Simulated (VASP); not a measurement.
# LaTl3 (Pm-3m) in VASP: notebook

Runs on LaTl3. Level: r2SCAN. Tasks: single point.

Everything below comes from runs of VASP 6.6.1. Logs are shortened: lines on timing, memory, paths and dates and some standing lists are left out, and cuts for length are marked.

**1. The cell of the first run**

It takes space group Pm-3m (No. 221, cubic). Conventional cell: a = 4.865 Å, b = 4.865 Å, c = 4.865 Å, α = 90.00°, β = 90.00°, γ = 90.00°. La (site symmetry m-3m) has 12 Tl at 3.44 Å within 4.5 Å. Tl (site symmetry 4/mmm) has 4 La at 3.44 Å and 8 Tl at 3.44 Å within 4.5 Å.

**2. Single point, r2SCAN**

POSCAR

```
LaTl3
1.0
    4.8645703900      0.0000000000      0.0000000000
    0.0000000000      4.8645703900      0.0000000000
    0.0000000000      0.0000000000      4.8645703900
La Tl
1 3
Direct
    0.0000000000      0.0000000000      0.0000000000
    0.0000000000      0.5000000000      0.5000000000
    0.5000000000      0.0000000000      0.5000000000
    0.5000000000      0.5000000000      0.0000000000
```

INCAR.step1

```
SYSTEM = LaTl3
PREC = Accurate
ENCUT = 520
ISMEAR = -1
SIGMA = 0.1
LREAL = .False.
LASPH = .True.
NELM = 100
NBANDS = 33
GGA = PE
ALGO = Normal
EDIFF = 1E-4
LWAVE = .True.
LCHARG = .False.
```

INCAR.step2

```
SYSTEM = LaTl3
PREC = Accurate
ENCUT = 520
EDIFF = 1E-6
ISMEAR = -1
SIGMA = 0.1
LREAL = .False.
LASPH = .True.
NELM = 100
ALGO = Normal
ISIF = 2
LWAVE = .False.
LCHARG = .True.
METAGGA = R2SCAN
LMIXTAU = .True.
LELF = .True.
LVHAR = .True.
NBANDS = 33
ISTART = 1
```

KPOINTS

```
regular mesh
0
Gamma
  7 7 7
  0 0 0
```

Potentials or basis: VASP PAW PBE potentials, release 64 (La, Tl_d).

On the command line:

```console
cat potpaw_PBE.64/La/POTCAR potpaw_PBE.64/Tl_d/POTCAR > POTCAR
cp INCAR.step1 INCAR
mpirun -np 1 vasp_std > vasp.out
cp INCAR.step2 INCAR
mpirun -np 1 vasp_std > vasp.out
```

OUTCAR:

```text
SYSTEM = LaTl3
   PREC = Accurate
   ENCUT = 520
   EDIFF = 1E-6
   ISMEAR = -1
   LREAL = .False.
   LASPH = .True.
   NELM = 100
   ISIF = 2
   METAGGA = R2SCAN
   ISTART = 1

 ion  position               nearest neighbor table
   1  0.000  0.000  0.000-   2 3.44   3 3.44   4 3.44   2 3.44   3 3.44   2 3.44   4 3.44   2 3.44
                             3 3.44   4 3.44   3 3.44   4 3.44
   2  0.000  0.500  0.500-   1 3.44   3 3.44   4 3.44   1 3.44   4 3.44   1 3.44   3 3.44   1 3.44
                             3 3.44   4 3.44   4 3.44   3 3.44
   3  0.500  0.000  0.500-   1 3.44   2 3.44   4 3.44   1 3.44   4 3.44   2 3.44   4 3.44   4 3.44
                             1 3.44   2 3.44   1 3.44   2 3.44
   4  0.500  0.500  0.000-   1 3.44   2 3.44   3 3.44   2 3.44   3 3.44   1 3.44   3 3.44   3 3.44
                             1 3.44   2 3.44   2 3.44   1 3.44

  LATTYP: Found a simple cubic cell.
 ALAT       =     4.8645703900

  Lattice vectors:

 A1 = (   4.8645703900,   0.0000000000,   0.0000000000)
 A2 = (   0.0000000000,   4.8645703900,   0.0000000000)
 A3 = (   0.0000000000,   0.0000000000,   4.8645703900)

Analysis of symmetry for initial positions (statically):
=====================================================================
 Subroutine PRICEL returns:
 Original cell was already a primitive cell.

 Routine SETGRP: Setting up the symmetry group for a
 simple cubic supercell.

 Subroutine GETGRP returns: Found 48 space group operations
 (whereof 48 operations were pure point group operations)
 out of a pool of 48 trial point group operations.

The static configuration has the point symmetry O_h .

Analysis of symmetry for dynamics (positions and initial velocities):
=====================================================================
 Subroutine PRICEL returns:
 Original cell was already a primitive cell.

 Routine SETGRP: Setting up the symmetry group for a
 simple cubic supercell.

 Subroutine GETGRP returns: Found 48 space group operations
 (whereof 48 operations were pure point group operations)
 out of a pool of 48 trial point group operations.

The dynamic configuration has the point symmetry O_h .

 Subroutine INISYM returns: Found 48 space group operations
 (whereof 48 operations are pure point group operations),
 and found     1 'primitive' translations

----------------------------------------------------------------------------------------

                                     Primitive cell

  volume of cell :     115.1154

  direct lattice vectors                    reciprocal lattice vectors
     4.864570390  0.000000000  0.000000000     0.205567999  0.000000000  0.000000000
     0.000000000  4.864570390  0.000000000     0.000000000  0.205567999  0.000000000
     0.000000000  0.000000000  4.864570390     0.000000000  0.000000000  0.205567999

  length of vectors
     4.864570390  4.864570390  4.864570390     0.205567999  0.205567999  0.205567999

  position of ions in fractional coordinates (direct lattice)
     0.000000000  0.000000000  0.000000000
     0.000000000  0.500000000  0.500000000
     0.500000000  0.000000000  0.500000000
     0.500000000  0.500000000  0.000000000

  ion indices of the primitive-cell ions
   primitive index   ion index
                 1           1
                 2           2
                 3           3
                 4           4

----------------------------------------------------------------------------------------

 KPOINTS: regular mesh

Automatic generation of k-mesh.
 Grid dimensions read from file:
 generate k-points for:    7    7    7

 Generating k-lattice:

  Cartesian coordinates                     Fractional coordinates (reciprocal lattice)
     0.029366857  0.000000000  0.000000000     0.142857143  0.000000000  0.000000000
     0.000000000  0.029366857  0.000000000     0.000000000  0.142857143  0.000000000
     0.000000000  0.000000000  0.029366857     0.000000000  0.000000000  0.142857143

  Length of vectors
     0.029366857  0.029366857  0.029366857

  Shift w.r.t. Gamma in fractional coordinates (k-lattice)
     0.000000000  0.000000000  0.000000000

 Subroutine IBZKPT returns following result:
 ===========================================

 Found     20 irreducible k-points:

 Following reciprocal coordinates:
            Coordinates               Weight
  0.000000  0.000000  0.000000      1.000000
  0.142857  0.000000  0.000000      6.000000
  0.285714  0.000000  0.000000      6.000000
  0.428571  0.000000  0.000000      6.000000
  0.142857  0.142857  0.000000     12.000000
  0.285714  0.142857  0.000000     24.000000
[... 12 lines left out ...]
  0.428571  0.428571  0.285714     24.000000
  0.428571  0.428571  0.428571      8.000000
   k-points           NKPTS =     20   k-points in BZ     NKDIM =     20   number of bands    NBANDS=     33
   number of dos      NEDOS =    301   number of ions     NIONS =      4
   total plane-waves  NPLWV =  46656
[... 45 lines left out ...]
   LRPA    =     F    only Hartree local field effects (RPA)
 non-spin polarized calculation
  energy-cutoff  :      520.00
  volume of cell :      115.12
 maximum number of plane-waves:      3116
   NGX = 19   NGY = 19   NGZ = 19

 number of electron      50.0000004 magnetization

 Free energy of the ion-electron system (eV)
  ---------------------------------------------------
  ext. energy  EPLUGINS =         0.00000000
  ---------------------------------------------------
  free energy    TOTEN  =      -191.03664206 eV

  energy without entropy =     -190.96110226  energy(sigma->0) =     -190.99887216

 E-fermi :   7.5696     XC(G=0): -11.0493

 val. band max:        7.4577236881   @ k =   0.4286   0.2857   0.2857
 cond. band min:       7.5834834169   @ k =   0.2857   0.0000   0.0000
 fundamental gap:      0.1257597288
 Fermi energy:         7.5696052331

 k-point     1 :       0.0000    0.0000    0.0000
  band No.  band energies     occupation
      1     -26.6067      2.00000
      2      -9.9048      2.00000
      3      -9.9048      2.00000
      4      -9.9048      2.00000
      5      -4.7632      2.00000
      6      -4.7632      2.00000
[... 25 lines left out ...]
     32       9.9141      0.00000
     33      10.1219      0.00000

 k-point     2 :       0.1429    0.0000    0.0000
  band No.  band energies     occupation
      1     -26.6060      2.00000
      2      -9.9335      2.00000
      3      -9.9084      2.00000
      4      -9.9084      2.00000
      5      -4.7533      2.00000
      6      -4.7246      2.00000
[... 25 lines left out ...]
     32       9.8972      0.00000
     33      10.0754      0.00000

 k-point     3 :       0.2857    0.0000    0.0000
  band No.  band energies     occupation
      1     -26.6044      2.00000
      2      -9.9964      2.00000
      3      -9.9162      2.00000
      4      -9.9162      2.00000
      5      -4.7292      2.00000
      6      -4.6296      2.00000
[... 25 lines left out ...]
     32       9.8459      0.00000
     33       9.9487      0.00000

 k-point     4 :       0.4286    0.0000    0.0000
  band No.  band energies     occupation
      1     -26.6032      2.00000
      2     -10.0454      2.00000
      3      -9.9225      2.00000
      4      -9.9225      2.00000
      5      -4.7072      2.00000
      6      -4.5389      2.00000
[... 25 lines left out ...]
     32       9.7654      0.00000
     33       9.9230      0.00000

 k-point     5 :       0.1429    0.1429    0.0000
  band No.  band energies     occupation
      1     -26.6053      2.00000
      2      -9.9435      2.00000
      3      -9.9262      2.00000
      4      -9.9117      2.00000
      5      -4.7237      2.00000
      6      -4.7129      2.00000
[... 460 lines left out ...]
 k-point    18 :       0.4286    0.2857    0.2857
  band No.  band energies     occupation
      1     -26.5999      2.00000
      2     -10.0032      2.00000
      3      -9.9775      2.00000
      4      -9.9550      2.00000
      5      -4.6277      2.00000
      6      -4.5503      2.00000
[... 25 lines left out ...]
     32       9.7088      0.00000
     33       9.8184      0.00000

 k-point    19 :       0.4286    0.4286    0.2857
  band No.  band energies     occupation
      1     -26.5991      2.00000
      2      -9.9921      2.00000
      3      -9.9850      2.00000
      4      -9.9589      2.00000
      5      -4.6098      2.00000
      6      -4.5624      2.00000
[... 25 lines left out ...]
     32       9.7112      0.00000
     33       9.8102      0.00000

 k-point    20 :       0.4286    0.4286    0.4286
  band No.  band energies     occupation
      1     -26.5984      2.00000
      2      -9.9794      2.00000
      3      -9.9719      2.00000
      4      -9.9719      2.00000
      5      -4.6268      2.00000
      6      -4.5994      2.00000
[... 25 lines left out ...]
     32       9.6837      0.00000
     33       9.8121      0.00000

------------------------ aborting loop because EDIFF is reached ----------------------------------------

  FORCE on cell =-STRESS in cart. coord.  units (eV):
  Direction    XX          YY          ZZ          XY          YZ          ZX
  --------------------------------------------------------------------------------------
  -------------------------------------------------------------------------------------
  Total       -0.0548681     -0.0548681     -0.0548681      0.0000000      0.0000000      0.0000000
  in kB       -0.7636547     -0.7636547     -0.7636547      0.0000000      0.0000000      0.0000000
  external PRESSURE =      -0.7636547 kB  Pullay stress =       0.0000000 kB

 VOLUME and BASIS-vectors are now :
 -----------------------------------------------------------------------------
  energy-cutoff  :      520.00
  volume of cell :      115.12
      direct lattice vectors                 reciprocal lattice vectors
     4.864570390  0.000000000  0.000000000     0.205567999  0.000000000  0.000000000
     0.000000000  4.864570390  0.000000000     0.000000000  0.205567999  0.000000000
     0.000000000  0.000000000  4.864570390     0.000000000  0.000000000  0.205567999

 POSITION                                       TOTAL-FORCE (eV/Angst)
 -----------------------------------------------------------------------------------
      0.00000      0.00000      0.00000         0.000000      0.000000      0.000000
      0.00000      2.43229      2.43229         0.000000      0.000000      0.000000
      2.43229      0.00000      2.43229         0.000000      0.000000      0.000000
      2.43229      2.43229      0.00000         0.000000      0.000000      0.000000
 -----------------------------------------------------------------------------------
    total drift:                                0.000000      0.000000      0.000000

  FREE ENERGIE OF THE ION-ELECTRON SYSTEM (eV)
  ---------------------------------------------------
  free  energy   TOTEN  =      -191.0366420609 eV

  energy  without entropy=     -190.9611022589  energy(sigma->0) =     -190.99887216
```

It took 8.5 min on 1 thread of Oxide Virtual Turin-like, shared host; peak memory 0.22 GiB.

What came out:

```yaml
Free_energy: -191.0366 eV
Pressure: -0.1 GPa
Band_gap_on_the_k_mesh: zero (band 25 reaches 7.69 eV, above the bottom of band 26 at 6.15 eV)
```

Caveat: the PAW data sets were made with another functional, which shifts forces and pressure a little; spin-orbit coupling is left out, which moves the levels of the heavy elements.

**3. Single point, r2SCAN**

This run uses another cell than the first one, of 29.35 Å³/atom, 1.020 times its volume.

POSCAR

```
LaTl3
1.0
    4.8967870300      0.0000000000      0.0000000000
    0.0000000000      4.8967870300      0.0000000000
    0.0000000000      0.0000000000      4.8967870300
La Tl
1 3
Direct
    0.0000000000      0.0000000000      0.0000000000
    0.0000000000      0.5000000000      0.5000000000
    0.5000000000      0.0000000000      0.5000000000
    0.5000000000      0.5000000000      0.0000000000
```

INCAR.step1

```
PREC     = Accurate       # precision mode
ENCUT    = 520            # plane-wave cutoff, eV
ISMEAR   = -1             # smearing method
SIGMA    = 0.1            # smearing width, eV
LREAL    = False          # projectors in reciprocal space
LASPH    = True           # aspherical terms in the spheres
NELM     = 100            # most SCF steps
NBANDS   = 33             # bands
GGA      = PE             # functional
ALGO     = Normal         # electronic algorithm
EDIFF    = 1E-4           # SCF threshold, eV
LWAVE    = True           # write WAVECAR
LCHARG   = False          # write CHGCAR
```

INCAR.step2

```
PREC     = Accurate       # precision mode
ENCUT    = 520            # plane-wave cutoff, eV
EDIFF    = 1E-6           # SCF threshold, eV
ISMEAR   = -1             # smearing method
SIGMA    = 0.1            # smearing width, eV
LREAL    = False          # projectors in reciprocal space
LASPH    = True           # aspherical terms in the spheres
NELM     = 100            # most SCF steps
ALGO     = Normal         # electronic algorithm
ISIF     = 2              # what is computed and relaxed
LWAVE    = False          # write WAVECAR
LCHARG   = False          # write CHGCAR
METAGGA  = R2SCAN         # meta-GGA
LMIXTAU  = True         
NBANDS   = 33             # bands
ISTART   = 1
```

KPOINTS

```
Automatic mesh
0
Gamma
  7 7 7
```

Potentials or basis: VASP PAW PBE potentials, release 64 (La, Tl_d).

On the command line:

```console
cat potpaw_PBE.64/La/POTCAR potpaw_PBE.64/Tl_d/POTCAR > POTCAR
cp INCAR.step1 INCAR
mpirun -np 1 vasp_std > vasp.out
cp INCAR.step2 INCAR
mpirun -np 1 vasp_std > vasp.out
```

Wall time 8.9 min (1 thread of Oxide Virtual Turin-like, shared host); peak memory 0.24 GiB.

The run converged. Its results:

| Item | Value |
| --- | --- |
| Free energy | -191.0296 eV |
| Pressure | -1.0 GPa |
| Band gap on the k mesh | zero (band 25 reaches 7.48 eV, above the bottom of band 26 at 5.95 eV) |

Levels at points of the mesh, in eV from the Fermi level:
```csv
k point,band 21,band 22,band 23,band 24,band 25,band 26,band 27,band 28,band 29,band 30
"(0.00, 0.00, 0.00)",-4.40,-4.40,-0.99,-0.99,-0.99,1.56,1.56,1.56,2.05,2.27
```

Caveat: the PAW data sets were made with another functional, which shifts forces and pressure a little; spin-orbit coupling is left out, which moves the levels of the heavy elements.

**4. Single point, r2SCAN**

This run uses another cell than the first one, of 29.93 Å³/atom, 1.040 times its volume.

POSCAR

```
LaTl3
1.0
    4.9285852400      0.0000000000      0.0000000000
    0.0000000000      4.9285852400      0.0000000000
    0.0000000000      0.0000000000      4.9285852400
La Tl
1 3
Direct
    0.0000000000      0.0000000000      0.0000000000
    0.0000000000      0.5000000000      0.5000000000
    0.5000000000      0.0000000000      0.5000000000
    0.5000000000      0.5000000000      0.0000000000
```

INCAR.step1

```
ALGO     = Normal         # electronic algorithm
EDIFF    = 1E-4           # SCF threshold, eV
ENCUT    = 520            # plane-wave cutoff, eV
GGA      = PE             # functional
ISMEAR   = -1             # smearing method
LASPH    = T              # aspherical terms in the spheres
LCHARG   = F              # write CHGCAR
LREAL    = F              # projectors in reciprocal space
LWAVE    = T              # write WAVECAR
NBANDS   = 33             # bands
NELM     = 100            # most SCF steps
PREC     = Accurate       # precision mode
SIGMA    = 0.1            # smearing width, eV
```

INCAR.step2

```
ALGO     = Normal         # electronic algorithm
EDIFF    = 1E-7           # SCF threshold, eV
ENCUT    = 520            # plane-wave cutoff, eV
ISIF     = 2              # what is computed and relaxed
ISMEAR   = -1             # smearing method
ISTART   = 1            
LASPH    = T              # aspherical terms in the spheres
LCHARG   = T              # write CHGCAR
LELF     = T              # ELF
LMIXTAU  = T            
LREAL    = F              # projectors in reciprocal space
LVHAR    = T            
LWAVE    = F              # write WAVECAR
METAGGA  = R2SCAN         # meta-GGA
NBANDS   = 33             # bands
NELM     = 100            # most SCF steps
PREC     = Accurate       # precision mode
SIGMA    = 0.1            # smearing width, eV
```

KPOINTS

```
k-points
0
Gamma
  7 7 7
```

On the command line:

```console
cat potpaw_PBE.64/La/POTCAR potpaw_PBE.64/Tl_d/POTCAR > POTCAR
cp INCAR.step1 INCAR
mpirun -np 1 vasp_std > vasp.out
cp INCAR.step2 INCAR
mpirun -np 1 vasp_std > vasp.out
```

It took 14 min on 1 thread of Oxide Virtual Turin-like, shared host; peak memory 0.28 GiB.

It converged, with:

```
Free energy            : -191.0097 eV
Pressure               : -1.8 GPa
Band gap on the k mesh : zero (band 25 reaches 7.28 eV, above the bottom of band 26 at 5.76 eV)
```

Levels at points of the mesh, in eV from the Fermi level:
```csv
k point,band 22,band 23,band 24,band 25,band 26,band 27,band 28,band 29
"(0.00, 0.00, 0.00)",-4.42,-0.97,-0.97,-0.97,1.53,1.53,1.53,1.99
```

Caveat: the PAW data sets were made with another functional, which shifts forces and pressure a little; spin-orbit coupling is left out, which moves the levels of the heavy elements.

**5. Single point, r2SCAN**

This run uses another cell than the first one, of 30.51 Å³/atom, 1.060 times its volume.

POSCAR

```
LaTl3
1.0
    4.9599783500      0.0000000000      0.0000000000
    0.0000000000      4.9599783500      0.0000000000
    0.0000000000      0.0000000000      4.9599783500
La Tl
1 3
Direct
    0.0000000000      0.0000000000      0.0000000000
    0.0000000000      0.5000000000      0.5000000000
    0.5000000000      0.0000000000      0.5000000000
    0.5000000000      0.5000000000      0.0000000000
```

INCAR.step1

```
SYSTEM = LaTl3
PREC = Accurate
ENCUT = 520
ISMEAR = -1
SIGMA = 0.1
LREAL = .False.
LASPH = .True.
NELM = 100
NBANDS = 33
GGA = PE
ALGO = Normal
EDIFF = 1E-4
LWAVE = .True.
LCHARG = .False.
```

INCAR.step2

```
SYSTEM = LaTl3
PREC = Accurate
ENCUT = 520
EDIFF = 1E-7
ISMEAR = -1
SIGMA = 0.1
LREAL = .False.
LASPH = .True.
NELM = 100
ALGO = Normal
ISIF = 2
LWAVE = .False.
LCHARG = .False.
METAGGA = R2SCAN
LMIXTAU = .True.
NBANDS = 33
ISTART = 1
```

KPOINTS

```
Automatic mesh
0
Gamma
  7 7 7
  0 0 0
```

On the command line:

```console
cat potpaw_PBE.64/La/POTCAR potpaw_PBE.64/Tl_d/POTCAR > POTCAR
cp INCAR.step1 INCAR
mpirun -np 1 vasp_std > vasp.out
cp INCAR.step2 INCAR
mpirun -np 1 vasp_std > vasp.out
```

Run time: 9.1 min. Hardware: 1 thread of Oxide Virtual Turin-like, shared host; peak memory 0.27 GiB.

It converged, with:

```yaml
Free_energy: -190.9788 eV
Pressure: -2.6 GPa
Band_gap_on_the_k_mesh: zero (band 25 reaches 7.09 eV, above the bottom of band 26 at 5.58 eV)
```

Levels at points of the mesh, in eV from the Fermi level:
```csv
k point,band 22,band 23,band 24,band 25,band 26,band 27,band 28,band 29
"(0.00, 0.00, 0.00)",-4.44,-0.94,-0.94,-0.94,1.49,1.49,1.49,1.93
```

Caveat: the PAW data sets were made with another functional, which shifts forces and pressure a little; spin-orbit coupling is left out, which moves the levels of the heavy elements.

**6. Summary**

```csv
cell,gap on the mesh (eV),pressure (GPa)
"a = 4.865 Å, 4 atoms",none,-0.1
"a = 4.897 Å, 4 atoms",none,-1.0
"a = 4.929 Å, 4 atoms",none,-1.8
"a = 4.960 Å, 4 atoms",none,-2.6
```

Alike in all rows: task single point; level r2SCAN; potentials or basis VASP PAW PBE potentials, release 64 (La, Tl_d); no spin polarisation; k mesh 7 × 7 × 7; cutoff (eV) 520; smearing fermi-dirac 0.1 eV.

Caveats: the PAW data sets were made with another functional, which shifts forces and pressure a little; spin-orbit coupling is left out, which moves the levels of the heavy elements.

Total energies depend on the potentials used, so only differences within one code and one set of settings carry meaning.
